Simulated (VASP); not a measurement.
# NdCo2Ge2 (I4/mmm) in VASP: single point with r2SCAN

Aim: the single point of NdCo2Ge2 with r2SCAN.

Program: VASP 6.6.1. These are calculated values, not measurements. Logs are shortened: lines on timing, memory, paths and dates and some standing lists are left out, and cuts for length are marked.

## 1. The cell of the first run

It takes space group I4/mmm (No. 139, tetragonal). Conventional cell: a = 4.132 Å, b = 4.132 Å, c = 9.718 Å, α = 90.00°, β = 90.00°, γ = 90.00°. Nd (site symmetry 4/mmm) has 8 Co at 3.19 Å and 10 Ge at 3.21 to 3.53 Å and 4 Nd at 4.13 Å within 4.2 Å. Within 3.1 Å of Co (site symmetry -4m2) lie 4 Ge at 2.34 Å and 4 Co at 2.92 Å. Within 3.1 Å of Ge (site symmetry 4mm) lie 4 Co at 2.34 Å and 1 Ge at 2.66 Å.

## 2. Single point, r2SCAN, collinear spin, ferrimagnetic start

POSCAR reads:

```
NdCo2Ge2
1.0
   -2.0659663290      2.0659663290      4.8587769929
    2.0659663290     -2.0659663290      4.8587769929
    2.0659663290      2.0659663290     -4.8587769929
Nd Co Ge
1 2 2
Direct
    0.0000000000      0.0000000000      0.0000000000
    0.2500000000      0.7500000000      0.5000000000
    0.7500000000      0.2500000000      0.5000000000
    0.6366213478      0.6366213478      0.0000000000
    0.3633786522      0.3633786522      0.0000000000
```

INCAR.step1 reads:

```
PREC = Accurate
ENCUT = 520
ISMEAR = 0
SIGMA = 0.1
LREAL = False
LASPH = True
NELM = 150
ISPIN = 2
MAGMOM = 3 -3 -3 0 0
LMAXMIX = 6
NBANDS = 42
GGA = PE
ALGO = Normal
EDIFF = 1E-4
LWAVE = True
LCHARG = False
KPAR = 4
```

INCAR.step2 reads:

```
PREC = Accurate
ENCUT = 520
EDIFF = 1E-6
ISMEAR = 0
SIGMA = 0.1
LREAL = False
LASPH = True
NELM = 150
ALGO = Normal
ISIF = 2
LWAVE = False
LCHARG = False
ISPIN = 2
MAGMOM = 3 -3 -3 0 0
LORBIT = 11
LMAXMIX = 6
METAGGA = R2SCAN
LMIXTAU = True
NBANDS = 42
ISTART = 1
KPAR = 4
```

KPOINTS reads:

```
regular mesh
0
Gamma
  10 10 10
```

Potentials or basis: VASP PAW PBE potentials, release 64 (Nd, Co, Ge_d).

Started as:

```sh
> cat potpaw_PBE.64/Nd/POTCAR potpaw_PBE.64/Co/POTCAR potpaw_PBE.64/Ge_d/POTCAR > POTCAR
> cp INCAR.step1 INCAR
> mpirun -np 4 vasp_std > vasp.out
> cp INCAR.step2 INCAR
> mpirun -np 4 vasp_std > vasp.out
```

OUTCAR:

```text
PREC = Accurate
   ENCUT = 520
   EDIFF = 1E-6
   ISMEAR = 0
   LREAL = False
   LASPH = True
   NELM = 150
   ISIF = 2
   ISPIN = 2
   LORBIT = 11
   METAGGA = R2SCAN
   ISTART = 1

 ion  position               nearest neighbor table
   1  0.000  0.000  0.000-   3 3.19   2 3.19   2 3.19   3 3.19   2 3.19   3 3.19   3 3.19   2 3.19
                             4 3.21   5 3.21   4 3.21   5 3.21   4 3.21   5 3.21   4 3.21   5 3.21
   2  0.250  0.750  0.500-   5 2.34   4 2.34   5 2.34   4 2.34   3 2.92   3 2.92   3 2.92   3 2.92
                             1 3.19   1 3.19   1 3.19   1 3.19
   3  0.750  0.250  0.500-   5 2.34   4 2.34   5 2.34   4 2.34   2 2.92   2 2.92   2 2.92   2 2.92
                             1 3.19   1 3.19   1 3.19   1 3.19
   4  0.637  0.637  0.000-   2 2.34   3 2.34   2 2.34   3 2.34   5 2.66   1 3.21   1 3.21   1 3.21
                             1 3.21
   5  0.363  0.363  0.000-   2 2.34   3 2.34   2 2.34   3 2.34   4 2.66   1 3.21   1 3.21   1 3.21
                             1 3.21

  LATTYP: Found a body centered tetragonal cell.
 ALAT       =     4.1319326580
 C/A-ratio  =     2.3518180934

  Lattice vectors:

 A1 = (  -2.0659663290,   2.0659663290,   4.8587769929)
 A2 = (   2.0659663290,  -2.0659663290,   4.8587769929)
 A3 = (   2.0659663290,   2.0659663290,  -4.8587769929)

Analysis of symmetry for initial positions (statically):
=====================================================================
 Subroutine PRICEL returns:
 Original cell was already a primitive cell.

 Routine SETGRP: Setting up the symmetry group for a
 body centered tetragonal supercell.

 Subroutine GETGRP returns: Found 16 space group operations
 (whereof 16 operations were pure point group operations)
 out of a pool of 16 trial point group operations.

The static configuration has the point symmetry D_4h.

Analysis of symmetry for dynamics (positions and initial velocities):
=====================================================================
 Subroutine PRICEL returns:
 Original cell was already a primitive cell.

 Routine SETGRP: Setting up the symmetry group for a
 body centered tetragonal supercell.

 Subroutine GETGRP returns: Found 16 space group operations
 (whereof 16 operations were pure point group operations)
 out of a pool of 16 trial point group operations.

The dynamic configuration has the point symmetry D_4h.

Analysis of structural, dynamic, and magnetic symmetry:
=====================================================================
 Subroutine PRICEL returns:
 Original cell was already a primitive cell.

 Routine SETGRP: Setting up the symmetry group for a
 body centered tetragonal supercell.

 Subroutine GETGRP returns: Found 16 space group operations
 (whereof 16 operations were pure point group operations)
 out of a pool of 16 trial point group operations.

The overall configuration has the point symmetry D_4h.

 Subroutine INISYM returns: Found 16 space group operations
 (whereof 16 operations are pure point group operations),
 and found     1 'primitive' translations

----------------------------------------------------------------------------------------

                                     Primitive cell

  volume of cell :      82.9533

  direct lattice vectors                    reciprocal lattice vectors
    -2.065966329  2.065966329  4.858776993     0.000000000  0.242017497  0.102906555
     2.065966329 -2.065966329  4.858776993     0.242017497  0.000000000  0.102906555
     2.065966329  2.065966329 -4.858776993     0.242017497  0.242017497  0.000000000

  length of vectors
     5.669580903  5.669580903  5.669580903     0.262987125  0.262987125  0.342264427

  position of ions in fractional coordinates (direct lattice)
     0.000000000  0.000000000  0.000000000
     0.250000000  0.750000000  0.500000000
     0.750000000  0.250000000  0.500000000
     0.636621348  0.636621348  0.000000000
[... 38 lines left out ...]
  0.000000  0.000000  0.000000      1.000000
  0.100000 -0.000000  0.000000      8.000000
  0.200000 -0.000000  0.000000      8.000000
  0.300000  0.000000  0.000000      8.000000
  0.400000  0.000000  0.000000      8.000000
  0.500000  0.000000 -0.000000      4.000000
[... 16 lines left out ...]
  0.300000  0.300000  0.000000      8.000000
  0.400000  0.300000  0.000000     16.000000
 [... further k-points ...]
   k-points           NKPTS =    102   k-points in BZ     NKDIM =    102   number of bands    NBANDS=     42
   number of dos      NEDOS =    301   number of ions     NIONS =      5
   total plane-waves  NPLWV =  74088
   dimension x,y,z NGX =    42 NGY =   42 NGZ =   42
   dimension x,y,z NGXF=    84 NGYF=   84 NGZF=   84
   ions per type =               1   2   2
   NGX,Y,Z   is equivalent  to a cutoff of  12.32, 12.32, 12.32 a.u.
   NGXF,Y,Z  is equivalent  to a cutoff of  24.63, 24.63, 24.63 a.u.
 SYSTEM =  unknown system
   PREC   = accura    normal or accurate (medium, high low for compatibility)
   ISTART =      1    job   : 0-new  1-cont  2-samecut
   ICHARG =      0    charge: 1-file 2-atom 10-const
   ISPIN  =      2    spin polarized calculation?
   LNONCOLLINEAR =      F non collinear calculations
   LSORBIT =      F    spin-orbit coupling
   LASPH  =      T    aspherical Exc in radial PAW
   ENCUT  =  520.0 eV  38.22 Ry    6.18 a.u.  10.54 10.54 10.54*2*pi/ulx,y,z
   NELM   =    150;   NELMIN=  2; NELMDL=  0     # of ELM steps
   EDIFF  = 0.1E-05   stopping-criterion for ELM
   LREAL  =      F    real-space projection
   EDIFFG = 0.1E-04   stopping-criterion for IOM
   NSW    =      0    number of steps for IOM
   IBRION =     -1    ionic relax: 0-MD 1-quasi-New 2-CG
   NFREE  =      0    steps in history (QN), initial steepest desc. (CG)
   ISIF   =      2    stress and relaxation
   ISYM   =      2    0-nonsym 1-usesym 2-fastsym
   POTIM  = 0.5000    time-step for ionic-motion
   TEBEG  =    0.0;   TEEND  =   0.0 temperature during run
   PSTRESS=    0.0 pullay stress
   NELECT =      60.0000    total number of electrons
   NUPDOWN=      -1.0000    fix difference up-down
   EMIN   =  10.00;   EMAX   =-10.00  energy-range for DOS
   EFERMI =   0.00;   METHOD = LEGACY
   ISMEAR =     0;   SIGMA  =   0.10  broadening in eV -4-tet -1-fermi 0-gaus
   EFERMI_NEDOS =   21; number of points for ismear=-14 and -15
   IALGO  =     38    algorithm
   IMIX   =      4    mixing-type and parameters
     AMIX     =   0.40;   BMIX     =  1.00
     AMIX_MAG =   1.60;   BMIX_MAG =  1.00
  volume/ion in A,a.u.               =      16.59       111.96
  Fermi-wavevector in a.u.,A,eV,Ry     =   1.469538  2.777024 29.382345  2.159541
  Thomas-Fermi vector in A             =   2.584903
   LORBIT       =     11    0 simple, 1 ext, 2 COOP (PROOUT), +10 PAW based schemes
   METAGGA = R2SCAN    functional components
   LHFCALC =     F    Hartree Fock is set to
   AEXX    =    0.0000 exact exchange contribution
   IVDW    =     0    specifies the selected vdW correction
   LEPSILON=     F    determine dielectric tensor
   LRPA    =     F    only Hartree local field effects (RPA)
 spin polarized calculation
 Gauss-broadening in eV      SIGMA  =   0.10
  energy-cutoff  :      520.00
  volume of cell :       82.95
 maximum number of plane-waves:      2266
   NGX = 21   NGY = 21   NGZ = 21

 number of electron      60.0000024 magnetization       4.5983620

 Free energy of the ion-electron system (eV)
  ---------------------------------------------------
  ext. energy  EPLUGINS =         0.00000000
  ---------------------------------------------------
  free energy    TOTEN  =       -89.93309210 eV

  energy without entropy =      -89.91577747  energy(sigma->0) =      -89.92443478

 E-fermi :   7.5606     XC(G=0): -12.8861

 val. band max:        7.5589983095   @ k =  -0.1000  -0.2000   0.1000
 cond. band min:       7.5671262297   @ k =  -0.4000   0.1000   0.0000
 fundamental gap:      0.0081279203
 Fermi energy:         7.5606472251

 spin component 1

 k-point     1 :       0.0000    0.0000    0.0000
  band No.  band energies     occupation
      1     -31.2166      1.00000
      2     -17.1805      1.00000
      3     -17.1316      1.00000
      4     -17.1316      1.00000
      5     -17.0869      1.00000
      6     -17.0869      1.00000
[... 1069 lines left out ...]
     41      12.2694      0.00000
     42      12.8624      0.00000

 [... further k-points ...]

 spin component 2

 k-point     1 :       0.0000    0.0000    0.0000
  band No.  band energies     occupation
      1     -29.6819      1.00000
      2     -17.1883      1.00000
      3     -17.1352      1.00000
      4     -17.1352      1.00000
      5     -17.0921      1.00000
      6     -17.0921      1.00000
[... 1069 lines left out ...]
     41      12.8592      0.00000
     42      13.3662      0.00000

 [... further k-points ...]

------------------------ aborting loop because EDIFF is reached ----------------------------------------

  FORCE on cell =-STRESS in cart. coord.  units (eV):
  Direction    XX          YY          ZZ          XY          YZ          ZX
  --------------------------------------------------------------------------------------
  -------------------------------------------------------------------------------------
  Total       -0.7063206     -0.7063206     -0.0463109      0.0000000      0.0000000      0.0000000
  in kB      -13.6420305    -13.6420305     -0.8944596      0.0000000      0.0000000      0.0000000
  external PRESSURE =      -9.3928402 kB  Pullay stress =       0.0000000 kB

 VOLUME and BASIS-vectors are now :
 -----------------------------------------------------------------------------
  energy-cutoff  :      520.00
  volume of cell :       82.95
      direct lattice vectors                 reciprocal lattice vectors
    -2.065966329  2.065966329  4.858776993     0.000000000  0.242017497  0.102906555
     2.065966329 -2.065966329  4.858776993     0.242017497  0.000000000  0.102906555
     2.065966329  2.065966329 -4.858776993     0.242017497  0.242017497  0.000000000

 POSITION                                       TOTAL-FORCE (eV/Angst)
 -----------------------------------------------------------------------------------
      0.00000      0.00000      0.00000         0.000000      0.000000     -0.000000
      2.06597      0.00000      2.42939         0.000000      0.000000     -0.000000
      0.00000      2.06597      2.42939         0.000000      0.000000     -0.000000
      0.00000      0.00000      6.18640        -0.000000     -0.000000      0.104908
      0.00000      0.00000      3.53115         0.000000      0.000000     -0.104908
 -----------------------------------------------------------------------------------
    total drift:                               -0.000000     -0.000000      0.000000

  FREE ENERGIE OF THE ION-ELECTRON SYSTEM (eV)
  ---------------------------------------------------
  free  energy   TOTEN  =       -89.9330920983 eV

  energy  without entropy=      -89.9157774651  energy(sigma->0) =      -89.92443478

 total charge

# of ion       s       p       d       f       tot
--------------------------------------------------
    1        1.997   5.340   0.533   3.076  10.945
    2        0.449   0.503   7.427   0.000   8.380
    3        0.449   0.503   7.427   0.000   8.380
    4        1.103   1.361  10.077   0.000  12.542
    5        1.103   1.361  10.077   0.000  12.542
--------------------------------------------------
tot          5.101   9.069  35.542   3.076  52.788

 magnetization (x)

# of ion       s       p       d       f       tot
--------------------------------------------------
    1       -0.024  -0.238   0.061   2.942   2.741
    2        0.010  -0.005   0.769   0.000   0.774
    3        0.010  -0.005   0.769   0.000   0.774
    4       -0.004  -0.028  -0.005   0.000  -0.037
    5       -0.004  -0.028  -0.005   0.000  -0.037
--------------------------------------------------
tot         -0.012  -0.303   1.589   2.942   4.216
```

It took 26 min on 4 MPI ranks of AMD EPYC 9R45 (Zen 5), shared host; peak memory 0.76 GiB.

Results:

```
Free energy                                           : -89.9331 eV
Pressure                                              : -0.9 GPa
Largest force                                         : 0.105 eV/Å
Net moment                                            : 4.60 μB per cell
Site moments                                          : Nd +2.74; Co +0.77; Ge -0.04 μB
Valence electrons inside the program's atomic spheres : Nd 10.95; Co 8.38; Ge 12.54
```

Forces on the atoms (eV/Å):
```
Nd   0.000  0.000  0.000
Co   0.000  0.000  0.000
Co   0.000  0.000  0.000
Ge   0.000  0.000  0.105
Ge   0.000  0.000 -0.105
```

Caveat: the magnetic or orbital state may not be the lowest; the PAW data sets were made with another functional, which shifts forces and pressure a little; spin-orbit coupling is left out, which moves the levels of the heavy elements; without U or exact exchange the f levels are misplaced, which can shift volumes.
